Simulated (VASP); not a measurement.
# Ag3Au (Ag3Au (Pm-3m)) (Pm-3m) in VASP: further runs

The runs below take Ag3Au (Ag3Au (Pm-3m)) through single point, relaxation of cell and atoms, with r2SCAN.

All numbers are computed with VASP 6.6.1; they aren't measurements. Logs are shortened: lines on timing, memory, paths and dates and some standing lists are left out, and cuts for length are marked.

### 1 The cell of the first run

Symmetry: Pm-3m, No. 221, cubic system. Conventional cell: a = 4.106 Å, b = 4.106 Å, c = 4.106 Å, α = 90.00°, β = 90.00°, γ = 90.00°. Ag (site symmetry 4/mmm) has 8 Ag at 2.90 Å and 4 Au at 2.90 Å within 3.8 Å. Within 3.8 Å of Au (site symmetry m-3m) lie 12 Ag at 2.90 Å.

### 2 Single point, r2SCAN

POSCAR reads:

```
Ag3Au
1.0
    4.1060433591      0.0000000000      0.0000000000
    0.0000000000      4.1060433591      0.0000000000
    0.0000000000      0.0000000000      4.1060433591
Ag Au
3 1
Direct
    0.5000000000      0.0000000000      0.5000000000
    0.0000000000      0.5000000000      0.5000000000
    0.5000000000      0.5000000000      0.0000000000
    0.0000000000      0.0000000000      0.0000000000
```

INCAR.step1 reads:

```
PREC = Accurate
ENCUT = 520
ISMEAR = -1
SIGMA = 0.05
LREAL = F
LASPH = T
NELM = 80
NBANDS = 30
GGA = PE
ALGO = Normal
EDIFF = 1E-4
LWAVE = T
LCHARG = F
```

INCAR.step2 reads:

```
PREC = Accurate
ENCUT = 520
EDIFF = 1E-7
ISMEAR = -1
SIGMA = 0.05
LREAL = F
LASPH = T
NELM = 80
ALGO = Normal
ISIF = 2
LWAVE = F
LCHARG = F
METAGGA = R2SCAN
LMIXTAU = T
NBANDS = 30
ISTART = 1
```

KPOINTS reads:

```
regular mesh
0
Gamma
  9 9 9
```

Potentials or basis: VASP PAW PBE potentials, release 64 (Ag, Au).

Run with:

```
> cat potpaw_PBE.64/Ag/POTCAR potpaw_PBE.64/Au/POTCAR > POTCAR
> cp INCAR.step1 INCAR
> mpirun -np 1 vasp_std > vasp.out
> cp INCAR.step2 INCAR
> mpirun -np 1 vasp_std > vasp.out
```

OUTCAR:

```text
PREC = Accurate
   ENCUT = 520
   EDIFF = 1E-7
   ISMEAR = -1
   LREAL = F
   LASPH = T
   NELM = 80
   ISIF = 2
   METAGGA = R2SCAN
   ISTART = 1

 ion  position               nearest neighbor table
   1  0.500  0.000  0.500-   2 2.90   3 2.90   4 2.90   3 2.90   4 2.90   2 2.90   3 2.90   3 2.90
                             2 2.90   4 2.90   4 2.90   2 2.90
   2  0.000  0.500  0.500-   1 2.90   3 2.90   4 2.90   3 2.90   4 2.90   1 2.90   4 2.90   4 2.90
                             1 2.90   3 2.90   3 2.90   1 2.90
   3  0.500  0.500  0.000-   1 2.90   2 2.90   4 2.90   1 2.90   2 2.90   1 2.90   4 2.90   1 2.90
                             2 2.90   4 2.90   2 2.90   4 2.90
   4  0.000  0.000  0.000-   1 2.90   2 2.90   3 2.90   1 2.90   2 2.90   2 2.90   3 2.90   2 2.90
                             1 2.90   3 2.90   1 2.90   3 2.90

  LATTYP: Found a simple cubic cell.
 ALAT       =     4.1060433591

  Lattice vectors:

 A1 = (   4.1060433591,   0.0000000000,   0.0000000000)
 A2 = (   0.0000000000,   4.1060433591,   0.0000000000)
 A3 = (   0.0000000000,   0.0000000000,   4.1060433591)

Analysis of symmetry for initial positions (statically):
=====================================================================
 Subroutine PRICEL returns:
 Original cell was already a primitive cell.

 Routine SETGRP: Setting up the symmetry group for a
 simple cubic supercell.

 Subroutine GETGRP returns: Found 48 space group operations
 (whereof 48 operations were pure point group operations)
 out of a pool of 48 trial point group operations.

The static configuration has the point symmetry O_h .

Analysis of symmetry for dynamics (positions and initial velocities):
=====================================================================
 Subroutine PRICEL returns:
 Original cell was already a primitive cell.

 Routine SETGRP: Setting up the symmetry group for a
 simple cubic supercell.

 Subroutine GETGRP returns: Found 48 space group operations
 (whereof 48 operations were pure point group operations)
 out of a pool of 48 trial point group operations.

The dynamic configuration has the point symmetry O_h .

 Subroutine INISYM returns: Found 48 space group operations
 (whereof 48 operations are pure point group operations),
 and found     1 'primitive' translations

----------------------------------------------------------------------------------------

                                     Primitive cell

  volume of cell :      69.2262
[... 93 lines left out ...]
   EDIFF  = 0.1E-06   stopping-criterion for ELM
   LREAL  =      F    real-space projection
   EDIFFG = 0.1E-05   stopping-criterion for IOM
   NSW    =      0    number of steps for IOM
   IBRION =     -1    ionic relax: 0-MD 1-quasi-New 2-CG
   NFREE  =      0    steps in history (QN), initial steepest desc. (CG)
   ISIF   =      2    stress and relaxation
   ISYM   =      2    0-nonsym 1-usesym 2-fastsym
   POTIM  = 0.5000    time-step for ionic-motion
   TEBEG  =    0.0;   TEEND  =   0.0 temperature during run
   PSTRESS=    0.0 pullay stress
   NELECT =      44.0000    total number of electrons
   NUPDOWN=      -1.0000    fix difference up-down
   EMIN   =  10.00;   EMAX   =-10.00  energy-range for DOS
   EFERMI =   0.00;   METHOD = LEGACY
   ISMEAR =    -1;   SIGMA  =   0.05  broadening in eV -4-tet -1-fermi 0-gaus
   EFERMI_NEDOS =   21; number of points for ismear=-14 and -15
   IALGO  =     38    algorithm
   IMIX   =      4    mixing-type and parameters
     AMIX     =   0.40;   BMIX     =  1.00
     AMIX_MAG =   1.60;   BMIX_MAG =  1.00
  volume/ion in A,a.u.               =      17.31       116.79
  Fermi-wavevector in a.u.,A,eV,Ry     =   1.407566  2.659915 26.956446  1.981243
  Thomas-Fermi vector in A             =   2.529812
   LORBIT       =      0    0 simple, 1 ext, 2 COOP (PROOUT), +10 PAW based schemes
   METAGGA = R2SCAN    functional components
   LHFCALC =     F    Hartree Fock is set to
   AEXX    =    0.0000 exact exchange contribution
   IVDW    =     0    specifies the selected vdW correction
   LEPSILON=     F    determine dielectric tensor
   LRPA    =     F    only Hartree local field effects (RPA)
 non-spin polarized calculation
  energy-cutoff  :      520.00
  volume of cell :       69.23
 maximum number of plane-waves:      1881
 NGX is ok and might be reduce to    32
   NGX = 15   NGY = 15   NGZ = 15

 number of electron      43.9999987 magnetization

 Free energy of the ion-electron system (eV)
  ---------------------------------------------------
  ext. energy  EPLUGINS =         0.00000000
  ---------------------------------------------------
  free energy    TOTEN  =      -114.91212489 eV

  energy without entropy =     -114.90247266  energy(sigma->0) =     -114.90729878

 E-fermi :   8.3013     XC(G=0): -13.0221

 val. band max:        8.2971360287   @ k =   0.3333   0.3333   0.1111
 cond. band min:       8.5377821242   @ k =   0.3333   0.3333   0.2222
 fundamental gap:      0.2406460955
 Fermi energy:         8.3012585790

 k-point     1 :       0.0000    0.0000    0.0000
  band No.  band energies     occupation
      1      -0.0209      2.00000
      2       1.6535      2.00000
      3       1.6543      2.00000
      4       1.6543      2.00000
      5       1.7901      2.00000
      6       1.7901      2.00000
[... 781 lines left out ...]
     29      18.6138      0.00000
     30      19.3586      0.00000

 [... further k-points ...]

------------------------ aborting loop because EDIFF is reached ----------------------------------------

  FORCE on cell =-STRESS in cart. coord.  units (eV):
  Direction    XX          YY          ZZ          XY          YZ          ZX
  --------------------------------------------------------------------------------------
  -------------------------------------------------------------------------------------
  Total        0.0648549      0.0648549      0.0648549     -0.0000000     -0.0000000      0.0000000
  in kB        1.5010076      1.5010076      1.5010076     -0.0000000     -0.0000000      0.0000000
  external PRESSURE =       1.5010076 kB  Pullay stress =       0.0000000 kB

 VOLUME and BASIS-vectors are now :
 -----------------------------------------------------------------------------
  energy-cutoff  :      520.00
  volume of cell :       69.23
      direct lattice vectors                 reciprocal lattice vectors
     4.106043359  0.000000000  0.000000000     0.243543458  0.000000000  0.000000000
     0.000000000  4.106043359  0.000000000     0.000000000  0.243543458  0.000000000
     0.000000000  0.000000000  4.106043359     0.000000000  0.000000000  0.243543458

 POSITION                                       TOTAL-FORCE (eV/Angst)
 -----------------------------------------------------------------------------------
      2.05302      0.00000      2.05302         0.000000      0.000000      0.000000
      0.00000      2.05302      2.05302         0.000000      0.000000      0.000000
      2.05302      2.05302      0.00000         0.000000      0.000000      0.000000
      0.00000      0.00000      0.00000         0.000000      0.000000      0.000000
 -----------------------------------------------------------------------------------
    total drift:                                0.000000     -0.000000     -0.000000

  FREE ENERGIE OF THE ION-ELECTRON SYSTEM (eV)
  ---------------------------------------------------
  free  energy   TOTEN  =      -114.9121248903 eV

  energy  without entropy=     -114.9024726640  energy(sigma->0) =     -114.90729878
```

OSZICAR.step1:

```text
N       E                     dE             d eps       ncg     rms          rms(c)
DAV:   1     0.294788711847E+03    0.29479E+03   -0.22788E+04  2108   0.144E+03
DAV:   2    -0.546065949745E+01   -0.30025E+03   -0.28601E+03  2256   0.332E+02
DAV:   3    -0.125481932518E+02   -0.70875E+01   -0.70399E+01  2388   0.554E+01
DAV:   4    -0.125809862302E+02   -0.32793E-01   -0.32788E-01  2244   0.383E+00
DAV:   5    -0.125812883662E+02   -0.30214E-03   -0.30213E-03  2400   0.397E-01    0.116E+01
DAV:   6    -0.115987756441E+02    0.98251E+00   -0.26684E+00  2208   0.130E+01    0.748E+00
DAV:   7    -0.115585278381E+02    0.40248E-01   -0.70014E-02  2340   0.194E+00    0.405E+00
DAV:   8    -0.115482588446E+02    0.10269E-01   -0.56052E-03  2250   0.491E-01    0.255E-01
DAV:   9    -0.115482270578E+02    0.31787E-04   -0.14592E-04  1708   0.855E-02
   1 F= -.11548227E+02 E0= -.11543628E+02  d E =-.919717E-02
```

It took 4.7 min on 1 thread of AMD EPYC 7R43 (Zen 3), shared host; peak memory 0.19 GiB.

Results:

```
Free energy            : -114.9121 eV
Pressure               : 0.2 GPa
Band gap on the k mesh : zero (band 22 reaches 10.05 eV, above the bottom of band 23 at 7.87 eV)
```

Caveat: the PAW data sets were made with another functional, which shifts forces and pressure a little; spin-orbit coupling is left out, which moves the levels of the heavy elements.

### 3 Relaxation of cell and atoms, r2SCAN

This run uses another cell than the first one, of 17.37 Å³/atom, 1.004 times its volume.

POSCAR reads:

```
Ag3Au
1.0
    4.1110932000      0.0000000000      0.0000000000
    0.0000000000      4.1110932000      0.0000000000
    0.0000000000      0.0000000000      4.1110932000
Ag Au
3 1
Direct
    0.5000000000      0.0000000000      0.5000000000
    0.0000000000      0.5000000000      0.5000000000
    0.5000000000      0.5000000000      0.0000000000
    0.0000000000      0.0000000000      0.0000000000
```

INCAR.step1 reads:

```
SYSTEM = Ag3Au
PREC = Accurate ; ENCUT = 600
ISMEAR = -1 ; SIGMA = 0.05
LREAL = .False. ; LASPH = .True.
NELM = 60 ; GGA = PE
ALGO = Normal ; EDIFF = 1E-4
LWAVE = .True. ; LCHARG = .False.
```

INCAR.step2 reads:

```
SYSTEM = Ag3Au
PREC = Accurate ; ENCUT = 600
EDIFF = 1E-7 ; ISMEAR = -1
SIGMA = 0.05 ; LREAL = .False.
LASPH = .True. ; NELM = 60
ALGO = Normal ; ISIF = 3
LWAVE = .False. ; LCHARG = .False.
METAGGA = R2SCAN ; LMIXTAU = .True.
IBRION = 2 ; NSW = 80
EDIFFG = -0.01 ; ISTART = 1
```

KPOINTS reads:

```
regular mesh
0
Gamma
  9 9 9
  0 0 0
```

Potentials or basis: VASP PAW PBE potentials, release 64 (Ag, Au).

Run with:

```
> cat potpaw_PBE.64/Ag/POTCAR potpaw_PBE.64/Au/POTCAR > POTCAR
> cp INCAR.step1 INCAR
> mpirun -np 1 vasp_std > vasp.out
> cp INCAR.step2 INCAR
> mpirun -np 1 vasp_std > vasp.out
```

It took 19 min on 1 thread of AMD EPYC 7R43 (Zen 3), shared host; peak memory 0.23 GiB.

The run converged. Its results:

```yaml
Free_energy: -114.9101 eV
Relaxed_volume: 17.33 Å³/atom
Relaxed_cell: a = 4.108 Å, b = 4.108 Å, c = 4.108 Å, α = 90.00°, β = 90.00°, γ = 90.00°
Space_group_after_relaxing_to_0.05_Å: Pm-3m (No. 221)
Energy_gained_by_relaxing: 0.0 meV/atom
Ionic_steps: 3
Pressure_after_relaxing: 0.0 GPa
Band_gap_on_the_k_mesh: zero (band 22 reaches 10.04 eV, above the bottom of band 23 at 7.85 eV)
```

The path:
```
step  energy change (eV)  largest force (eV/Å)  pressure (GPa)  volume (Å³)
   1              0.0000                0.0000           -0.25        69.48
   2             -0.0001                0.0000            0.19        69.21
   3             -0.0001                0.0000            0.01        69.32
```

Final structure:
```yaml
crystal:
  lattice:
    - [4.10798, 0.00000, 0.00000]
    - [0.00000, 4.10798, 0.00000]
    - [0.00000, 0.00000, 4.10798]
  atoms:
    - { symbol: Ag, position: [0.50000, 0.00000, 0.50000] }
    - { symbol: Ag, position: [0.00000, 0.50000, 0.50000] }
    - { symbol: Ag, position: [0.50000, 0.50000, 0.00000] }
    - { symbol: Au, position: [0.00000, 0.00000, 0.00000] }
```

Levels at points of the mesh, in eV from the Fermi level:
```
           k point  band 19  band 20  band 21  band 22  band 23  band 24  band 25  band 26
(0.00, 0.00, 0.00)    -2.32    -2.32    -2.32     1.75     1.75     1.75     5.58     7.51
```

Caveat: the PAW data sets were made with another functional, which shifts forces and pressure a little; spin-orbit coupling is left out, which moves the levels of the heavy elements.
